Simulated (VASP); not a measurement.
# TeAs (Pm-3m) in VASP: single point with PBEsol+D3(BJ)

Aim: the single point of TeAs with PBEsol+D3(BJ).

All numbers are computed with VASP 6.6.1; they aren't measurements. Logs are shortened: lines on timing, memory, paths and dates and some standing lists are left out, and cuts for length are marked.

### 1 The cell of the first run

The structure is cubic, space group Pm-3m (No. 221). The conventional cell has a = 3.739 Å, b = 3.739 Å, c = 3.739 Å, α = 90.00°, β = 90.00°, γ = 90.00°. Te (site symmetry m-3m) has 8 As at 3.24 Å and 6 Te at 3.74 Å within 4.3 Å. Within 4.3 Å of As (site symmetry m-3m) lie 8 Te at 3.24 Å and 6 As at 3.74 Å.

### 2 Single point, PBEsol+D3(BJ)

INCAR

```
PREC = Accurate
ENCUT = 520
EDIFF = 1E-7
ISMEAR = 0
SIGMA = 0.15
LREAL = False
LASPH = True
NELM = 80
ALGO = Normal
ISIF = 2
LWAVE = False
LCHARG = True
GGA = PS
IVDW = 12
LELF = True
LVHAR = True
NBANDS = 12
```

KPOINTS

```
regular mesh
0
Gamma
  16 16 16
```

POSCAR

```
TeAs
1.0
   -1.2463420408      2.4926840816      2.4926840816
    2.4926840816     -1.2463420408      2.4926840816
    2.4926840816      2.4926840816     -1.2463420408
Te As
1 1
Direct
    0.5000000000      0.5000000000      0.5000000000
    0.0000000000      0.0000000000      0.0000000000
```

Potentials or basis: VASP PAW PBE potentials, release 64 (Te, As).

On the command line:

```bash
$ cat potpaw_PBE.64/Te/POTCAR potpaw_PBE.64/As/POTCAR > POTCAR
$ mpirun -np 1 vasp_std > vasp.out
```

OUTCAR:

```text
PREC = Accurate
   ENCUT = 520
   EDIFF = 1E-7
   ISMEAR = 0
   LREAL = False
   LASPH = True
   NELM = 80
   ISIF = 2
   GGA = PS
   IVDW = 12
 IVDW          = 12

 ion  position               nearest neighbor table
   1  0.500  0.500  0.500-   2 3.24   2 3.24   2 3.24   2 3.24   2 3.24   2 3.24   2 3.24   2 3.24

   2  0.000  0.000  0.000-   1 3.24   1 3.24   1 3.24   1 3.24   1 3.24   1 3.24   1 3.24   1 3.24

  LATTYP: Found a simple cubic cell.
 ALAT       =     3.7390261224

  Lattice vectors:

 A1 = (  -1.2463420408,   2.4926840816,   2.4926840816)
 A2 = (   2.4926840816,  -1.2463420408,   2.4926840816)
 A3 = (   2.4926840816,   2.4926840816,  -1.2463420408)

Analysis of symmetry for initial positions (statically):
=====================================================================
 Subroutine PRICEL returns:
 Original cell was already a primitive cell.

 Routine SETGRP: Setting up the symmetry group for a
 simple cubic supercell.

 Subroutine GETGRP returns: Found 48 space group operations
 (whereof 48 operations were pure point group operations)
 out of a pool of 48 trial point group operations.

The static configuration has the point symmetry O_h .

Analysis of symmetry for dynamics (positions and initial velocities):
=====================================================================
 Subroutine PRICEL returns:
 Original cell was already a primitive cell.

 Routine SETGRP: Setting up the symmetry group for a
 simple cubic supercell.

 Subroutine GETGRP returns: Found 48 space group operations
 (whereof 48 operations were pure point group operations)
 out of a pool of 48 trial point group operations.

The dynamic configuration has the point symmetry O_h .

 Subroutine INISYM returns: Found 48 space group operations
 (whereof 48 operations are pure point group operations),
 and found     1 'primitive' translations

----------------------------------------------------------------------------------------

                                     Primitive cell

  volume of cell :      52.2728

  direct lattice vectors                    reciprocal lattice vectors
    -1.246342041  2.492684082  2.492684082    -0.089149774  0.178299548  0.178299548
     2.492684082 -1.246342041  2.492684082     0.178299548 -0.089149774  0.178299548
     2.492684082  2.492684082 -1.246342041     0.178299548  0.178299548 -0.089149774

  length of vectors
     3.739026122  3.739026122  3.739026122     0.267449322  0.267449322  0.267449322

  position of ions in fractional coordinates (direct lattice)
     0.500000000  0.500000000  0.500000000
     0.000000000  0.000000000  0.000000000

  ion indices of the primitive-cell ions
   primitive index   ion index
                 1           1
                 2           2

----------------------------------------------------------------------------------------

 KPOINTS: regular mesh

Automatic generation of k-mesh.
 Grid dimensions read from file:
 generate k-points for:   16   16   16

 Generating k-lattice:

  Cartesian coordinates                     Fractional coordinates (reciprocal lattice)
    -0.005571861  0.011143722  0.011143722     0.062500000  0.000000000  0.000000000
     0.011143722 -0.005571861  0.011143722     0.000000000  0.062500000  0.000000000
     0.011143722  0.011143722 -0.005571861     0.000000000  0.000000000  0.062500000

  Length of vectors
     0.016715583  0.016715583  0.016715583

  Shift w.r.t. Gamma in fractional coordinates (k-lattice)
     0.000000000  0.000000000  0.000000000

 Subroutine IBZKPT returns following result:
 ===========================================

 Found    165 irreducible k-points:

 Following reciprocal coordinates:
            Coordinates               Weight
  0.000000  0.000000  0.000000      1.000000
  0.062500  0.000000  0.000000      6.000000
  0.125000  0.000000  0.000000      6.000000
  0.187500  0.000000  0.000000      6.000000
  0.250000  0.000000  0.000000      6.000000
  0.312500  0.000000  0.000000      6.000000
[... 16 lines left out ...]
  0.437500  0.125000  0.000000     24.000000
  0.500000  0.125000  0.000000     12.000000
 [... further k-points ...]
   k-points           NKPTS =    165   k-points in BZ     NKDIM =    165   number of bands    NBANDS=     12
   number of dos      NEDOS =    301   number of ions     NIONS =      2
   total plane-waves  NPLWV =  21952
   dimension x,y,z NGX =    28 NGY =   28 NGZ =   28
   dimension x,y,z NGXF=    56 NGYF=   56 NGZF=   56
   ions per type =               1   1
   NGX,Y,Z   is equivalent  to a cutoff of  12.45, 12.45, 12.45 a.u.
   NGXF,Y,Z  is equivalent  to a cutoff of  24.90, 24.90, 24.90 a.u.
 SYSTEM =  unknown system
   PREC   = accura    normal or accurate (medium, high low for compatibility)
   ISTART =      0    job   : 0-new  1-cont  2-samecut
   ICHARG =      2    charge: 1-file 2-atom 10-const
   ISPIN  =      1    spin polarized calculation?
   LNONCOLLINEAR =      F non collinear calculations
   LSORBIT =      F    spin-orbit coupling
   LASPH  =      T    aspherical Exc in radial PAW
   ENCUT  =  520.0 eV  38.22 Ry    6.18 a.u.   6.95  6.95  6.95*2*pi/ulx,y,z
   NELM   =     80;   NELMIN=  2; NELMDL= -5     # of ELM steps
   EDIFF  = 0.1E-06   stopping-criterion for ELM
   LREAL  =      F    real-space projection
   EDIFFG = 0.1E-05   stopping-criterion for IOM
   NSW    =      0    number of steps for IOM
   IBRION =     -1    ionic relax: 0-MD 1-quasi-New 2-CG
   NFREE  =      0    steps in history (QN), initial steepest desc. (CG)
   ISIF   =      2    stress and relaxation
   ISYM   =      2    0-nonsym 1-usesym 2-fastsym
   POTIM  = 0.5000    time-step for ionic-motion
   TEBEG  =    0.0;   TEEND  =   0.0 temperature during run
   PSTRESS=    0.0 pullay stress
   NELECT =      11.0000    total number of electrons
   NUPDOWN=      -1.0000    fix difference up-down
   EMIN   =  10.00;   EMAX   =-10.00  energy-range for DOS
   EFERMI =   0.00;   METHOD = LEGACY
   ISMEAR =     0;   SIGMA  =   0.15  broadening in eV -4-tet -1-fermi 0-gaus
   EFERMI_NEDOS =   21; number of points for ismear=-14 and -15
   IALGO  =     38    algorithm
   IMIX   =      4    mixing-type and parameters
     AMIX     =   0.40;   BMIX     =  1.00
     AMIX_MAG =   1.60;   BMIX_MAG =  1.00
  volume/ion in A,a.u.               =      26.14       176.38
  Fermi-wavevector in a.u.,A,eV,Ry     =   0.973749  1.840120 12.900881  0.948188
  Thomas-Fermi vector in A             =   2.104154
   LORBIT       =      0    0 simple, 1 ext, 2 COOP (PROOUT), +10 PAW based schemes
   GGA     = PS    functional components
   LHFCALC =     F    Hartree Fock is set to
   AEXX    =    0.0000 exact exchange contribution
   IVDW    =    12    specifies the selected vdW correction
   LEPSILON=     F    determine dielectric tensor
   LRPA    =     F    only Hartree local field effects (RPA)
 non-spin polarized calculation
 Gauss-broadening in eV      SIGMA  =   0.15
  energy-cutoff  :      520.00
  volume of cell :       52.27
 maximum number of plane-waves:      1427
 NGX is ok and might be reduce to    28
   NGX = 13   NGY = 13   NGZ = 13

 number of electron      11.0000002 magnetization

 Free energy of the ion-electron system (eV)
  ---------------------------------------------------
  ext. energy  EPLUGINS =         0.00000000
  ---------------------------------------------------
  free energy    TOTEN  =        -7.73598308 eV

  energy without entropy =       -7.72079080  energy(sigma->0) =       -7.72838694

 E-fermi :   6.0721     XC(G=0): -10.0717

 val. band max:        6.0716307452   @ k =   0.5000   0.1875   0.0000
 cond. band min:       6.0844356118   @ k =   0.4375   0.3750   0.1250
 fundamental gap:      0.0128048666
 Fermi energy:         6.0721377713

 k-point     1 :       0.0000    0.0000    0.0000
  band No.  band energies     occupation
      1      -7.5983      2.00000
      2      -2.1057      2.00000
      3       3.6630      2.00000
      4       3.6630      2.00000
      5       3.6630      2.00000
      6       9.5189      0.00000
      7       9.5189      0.00000
      8       9.6613      0.00000
      9       9.6613      0.00000
     10       9.6613      0.00000
     11      16.3171      0.00000
     12      16.9540      0.00000

 k-point     2 :       0.0625    0.0000    0.0000
  band No.  band energies     occupation
      1      -7.5615      2.00000
      2      -2.1749      2.00000
      3       3.6010      2.00000
      4       3.7019      2.00000
      5       3.7019      2.00000
      6       9.4552      0.00000
      7       9.5576      0.00000
      8       9.5682      0.00000
      9       9.5682      0.00000
     10       9.7693      0.00000
     11      16.5162      0.00000
     12      16.8574      0.00000

 k-point     3 :       0.1250    0.0000    0.0000
  band No.  band energies     occupation
      1      -7.4513      2.00000
      2      -2.3811      2.00000
      3       3.4690      2.00000
      4       3.8183      2.00000
      5       3.8183      2.00000
      6       8.9365      0.00000
      7       9.2996      0.00000
      8       9.2996      0.00000
      9       9.6739      0.00000
     10      10.4419      0.00000
     11      16.6935      0.00000
     12      16.6935      0.00000
[... 286 lines left out ...]
 k-point    23 :       0.4375    0.1250    0.0000
  band No.  band energies     occupation
      1      -5.7849      2.00000
      2      -4.6395      2.00000
      3       3.1092      2.00000
      4       4.1866      2.00000
      5       5.5872      2.00000
      6       6.2954      0.03532
      7       6.6737      0.00000
      8       7.3639      0.00000
      9      12.0839      0.00000
     10      13.2074      0.00000
     11      16.0852      0.00000
     12      16.3213      0.00000

 k-point    24 :       0.5000    0.1250    0.0000
  band No.  band energies     occupation
      1      -5.5065      2.00000
      2      -4.9492      2.00000
      3       3.4078      2.00000
      4       3.7952      2.00000
      5       5.9573      1.72121
      6       6.2683      0.06446
      7       6.7652      0.00000
      8       6.8529      0.00000
      9      12.5438      0.00000
     10      12.7053      0.00000
     11      16.4820      0.00000
     12      16.6363      0.00000

 [... further k-points ...]

------------------------ aborting loop because EDIFF is reached ----------------------------------------

 Edisp (eV)   -0.81211

 E8    (eV) :    -0.5379

  FORCE on cell =-STRESS in cart. coord.  units (eV):
  Direction    XX          YY          ZZ          XY          YZ          ZX
  --------------------------------------------------------------------------------------
  -------------------------------------------------------------------------------------
  Total      -3.62124    -3.62124    -3.62124     0.00000    -0.00000     0.00000
  in kB    -110.99212  -110.99212  -110.99212     0.00000    -0.00000     0.00000
  external pressure =     -110.99 kB  Pullay stress =        0.00 kB

 VOLUME and BASIS-vectors are now :
 -----------------------------------------------------------------------------
  energy-cutoff  :      520.00
  volume of cell :       52.27
      direct lattice vectors                 reciprocal lattice vectors
    -1.246342041  2.492684082  2.492684082    -0.089149774  0.178299548  0.178299548
     2.492684082 -1.246342041  2.492684082     0.178299548 -0.089149774  0.178299548
     2.492684082  2.492684082 -1.246342041     0.178299548  0.178299548 -0.089149774

 POSITION                                       TOTAL-FORCE (eV/Angst)
 -----------------------------------------------------------------------------------
      1.86951      1.86951      1.86951        -0.000000     -0.000000      0.000000
      0.00000      0.00000      0.00000         0.000000      0.000000     -0.000000
 -----------------------------------------------------------------------------------
    total drift:                                0.000000      0.000000      0.000000

  FREE ENERGIE OF THE ION-ELECTRON SYSTEM (eV)
  ---------------------------------------------------
  free  energy   TOTEN  =        -8.5480930503 eV

  energy  without entropy=       -8.5329007632  energy(sigma->0) =       -8.54049691
```

Wall time 1.9 min (1 thread of Intel Xeon Platinum 8259CL at 2.50GHz (Skylake/Cascade Lake), shared host); peak memory 0.25 GiB.

What came out:

| Property | Result |
| --- | --- |
| Free energy | -8.5481 eV |
| Pressure | -11.1 GPa |
| Band gap on the k mesh | zero (an odd number of electrons rules out a gap without spin polarisation) |
| Dispersion energy per atom | -0.406 eV |

Caveat: the cell stands under tension; the PAW data sets were made with another functional, which shifts forces and pressure a little; spin-orbit coupling is left out, which moves the levels of the heavy elements.
